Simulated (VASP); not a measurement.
# Si (P6/mmm) in VASP: notebook, part 2 of 2

VASP 6.6.1.

## 5. Single point, PBEsol (strain +0.030 along x and y, -0.030 along z, atoms carried along)

The input, INCAR:

```
SYSTEM = Si
PREC = Accurate
ENCUT = 520
EDIFF = 1E-6
ISMEAR = 0
SIGMA = 0.15
LREAL = .FALSE.
LASPH = .TRUE.
NELM = 80
ALGO = Normal
ISIF = 2
LWAVE = .FALSE.
LCHARG = .FALSE.
GGA = PS
NBANDS = 8
```

The input, KPOINTS:

```
Automatic mesh
0
G
  21 21 20
  0 0 0
```

The input, POSCAR:

```
Si
1.0
    2.6991590993      0.0000000000      0.0000000000
   -1.3495795497      2.3375403489      0.0000000000
    0.0000000000      0.0000000000      2.3923637583
Si
1
Direct
    0.0000000000      0.0000000000      0.0000000000
```

Potentials or basis: VASP PAW PBE potentials, release 64 (Si).

Launch:

```
$ cat potpaw_PBE.64/Si/POTCAR > POTCAR
$ mpirun -np 1 vasp_std > vasp.out
```

OUTCAR:

```text
SYSTEM = Si
   PREC = Accurate
   ENCUT = 520
   EDIFF = 1E-6
   ISMEAR = 0
   LREAL = .FALSE.
   LASPH = .TRUE.
   NELM = 80
   ISIF = 2
   GGA = PS

 ion  position               nearest neighbor table
   1  0.000  0.000  0.000-

  LATTYP: Found a hexagonal cell.
 ALAT       =     2.6991590993
 C/A-ratio  =     0.8863366961

  Lattice vectors:

 A1 = (   2.6991590993,   0.0000000000,   0.0000000000)
 A2 = (  -1.3495795497,   2.3375403489,   0.0000000000)
 A3 = (   0.0000000000,   0.0000000000,   2.3923637583)

Analysis of symmetry for initial positions (statically):
=====================================================================
 Subroutine PRICEL returns:
 Original cell was already a primitive cell.

 Routine SETGRP: Setting up the symmetry group for a
 hexagonal supercell.

 Subroutine GETGRP returns: Found 24 space group operations
 (whereof 24 operations were pure point group operations)
 out of a pool of 24 trial point group operations.

The static configuration has the point symmetry D_6h.

Analysis of symmetry for dynamics (positions and initial velocities):
[... 156 lines left out ...]

  energy without entropy =       -5.52455935  energy(sigma->0) =       -5.52638821

 E-fermi :   9.3244     XC(G=0): -11.0165

 val. band max:        9.3007091393   @ k =   0.4286  -0.0000   0.5000
 cond. band min:       9.3348997277   @ k =   0.2381   0.0476   0.0500
 fundamental gap:      0.0341905883
 Fermi energy:         9.3243558454

 k-point     1 :       0.0000    0.0000    0.0000
  band No.  band energies     occupation
      1      -4.6048      2.00000
      2      17.2337      0.00000
      3      18.2215      0.00000
      4      18.2215      0.00000
      5      18.9661      0.00000
      6      20.8073      0.00000
      7      20.8073      0.00000
      8      25.9587      0.00000
[... 243 lines left out ...]
 k-point    24 :       0.1905    0.0952    0.0000
  band No.  band energies     occupation
      1      -2.9420      2.00000
      2      10.1886      0.00000
      3      12.7849      0.00000
      4      19.0736      0.00000
      5      20.3286      0.00000
      6      22.2398      0.00000
      7      25.8874      0.00000
      8      31.3025      0.00000

 [... further k-points ...]
[... 5 lines left out ...]
  --------------------------------------------------------------------------------------
  -------------------------------------------------------------------------------------
  Total       -0.5335624     -0.5335624      0.7497357      0.0000000      0.0000000      0.0000000
  in kB      -56.6344853    -56.6344853     79.5800061      0.0000000      0.0000000      0.0000000
  external PRESSURE =     -11.2296548 kB  Pullay stress =       0.0000000 kB

 VOLUME and BASIS-vectors are now :
 -----------------------------------------------------------------------------
  energy-cutoff  :      520.00
  volume of cell :       15.09
      direct lattice vectors                 reciprocal lattice vectors
     2.699159099  0.000000000  0.000000000     0.370485756  0.213900051  0.000000000
    -1.349579550  2.337540349  0.000000000     0.000000000  0.427800102  0.000000000
     0.000000000  0.000000000  2.392363758     0.000000000  0.000000000  0.417996635

 POSITION                                       TOTAL-FORCE (eV/Angst)
 -----------------------------------------------------------------------------------
      0.00000      0.00000      0.00000         0.000000      0.000000      0.000000
 -----------------------------------------------------------------------------------
    total drift:                               -0.000000     -0.000000      0.000000

  FREE ENERGIE OF THE ION-ELECTRON SYSTEM (eV)
  ---------------------------------------------------
  free  energy   TOTEN  =        -5.5282170739 eV

  energy  without entropy=       -5.5245593522  energy(sigma->0) =       -5.52638821
```

OSZICAR:

```text
N       E                     dE             d eps       ncg     rms          rms(c)
DAV:   1    -0.293441178618E+01   -0.29344E+01   -0.17816E+03  9144   0.377E+02
DAV:   2    -0.553520533069E+01   -0.26008E+01   -0.24825E+01 12216   0.300E+01
DAV:   3    -0.555184635760E+01   -0.16641E-01   -0.16631E-01  9616   0.247E+00
DAV:   4    -0.555186683575E+01   -0.20478E-04   -0.20478E-04 13888   0.938E-02
DAV:   5    -0.555186684455E+01   -0.87993E-08   -0.85311E-08  9752   0.103E-03    0.303E+00
DAV:   6    -0.553627390878E+01    0.15593E-01   -0.70374E-03 10672   0.353E-01    0.173E+00
DAV:   7    -0.552830148467E+01    0.79724E-02   -0.12783E-02 10584   0.493E-01    0.148E-01
DAV:   8    -0.552822487027E+01    0.76614E-04   -0.59786E-04  9960   0.142E-01    0.336E-02
DAV:   9    -0.552821705061E+01    0.78197E-05   -0.25485E-05 11440   0.301E-02    0.245E-02
DAV:  10    -0.552821707392E+01   -0.23311E-07   -0.90377E-07  8392   0.671E-03
   1 F= -.55282171E+01 E0= -.55263882E+01  d E =-.365772E-02
```

stdout:

```text
POSCAR found type information on POSCAR Si
 POSCAR found :  1 types and       1 ions
 scaLAPACK will be used
 -----------------------------------------------------------------------------
|                                                                             |
|                                                                             |
|     You enforced a specific xc type in the INCAR file but a different       |
|     I HOPE YOU KNOW WHAT YOU ARE DOING!                                     |
|                                                                             |
 -----------------------------------------------------------------------------

 LDA part: xc-table for (Slater+PW92), standard interpolation
 POSCAR, INCAR and KPOINTS ok, starting setup
 FFT: planning ... GRIDC
 FFT: planning ... GRID_SOFT
 FFT: planning ... GRID
 WAVECAR not read
 entering main loop
```

Run time: 19 s. Hardware: 1 thread of AMD EPYC 9R45 (Zen 5), shared host; peak memory 0.13 GiB.

What came out:

```
Free energy            : -5.5282 eV
Pressure               : -1.1 GPa
Band gap on the k mesh : none (metal or under the smearing width)
```

Stress tensor (GPa, compression positive):
```
-5.66  0.00  0.00
 0.00 -5.66  0.00
 0.00  0.00  7.96
```

Levels at points of the mesh, in eV from the Fermi level:
```
           k point  band 1  band 2  band 3  band 4  band 5  band 6
(0.00, 0.00, 0.00)  -13.93    7.91    8.90    8.90    9.64   11.48
(0.00, 0.00, 0.50)   -8.38   -7.03   13.03   13.03   14.80   14.80
```

Caveat: the PAW data sets were made with another functional, which shifts forces and pressure a little.

## 6. Overview

| cell | gap on the mesh (eV) | pressure (GPa) |
| --- | --- | --- |
| strain +0.015 along x and y, -0.030 along z, atoms carried along | none | 1.8 |
| strain +0.000 along x and y, +0.015 along z, atoms carried along | none | -1.0 |
| strain +0.000 along x and y, +0.030 along z, atoms carried along | none | -2.6 |
| strain +0.030 along x and y, -0.030 along z, atoms carried along | none | -1.1 |

Alike in all rows: task single point; level PBEsol; potentials or basis VASP PAW PBE potentials, release 64 (Si); no spin polarisation; k mesh 21 × 21 × 20; cutoff (eV) 520; smearing gaussian 0.15 eV.

Caveats: the PAW data sets were made with another functional, which shifts forces and pressure a little.

Total energies depend on the potentials used, so only differences within one code and one set of settings carry meaning.
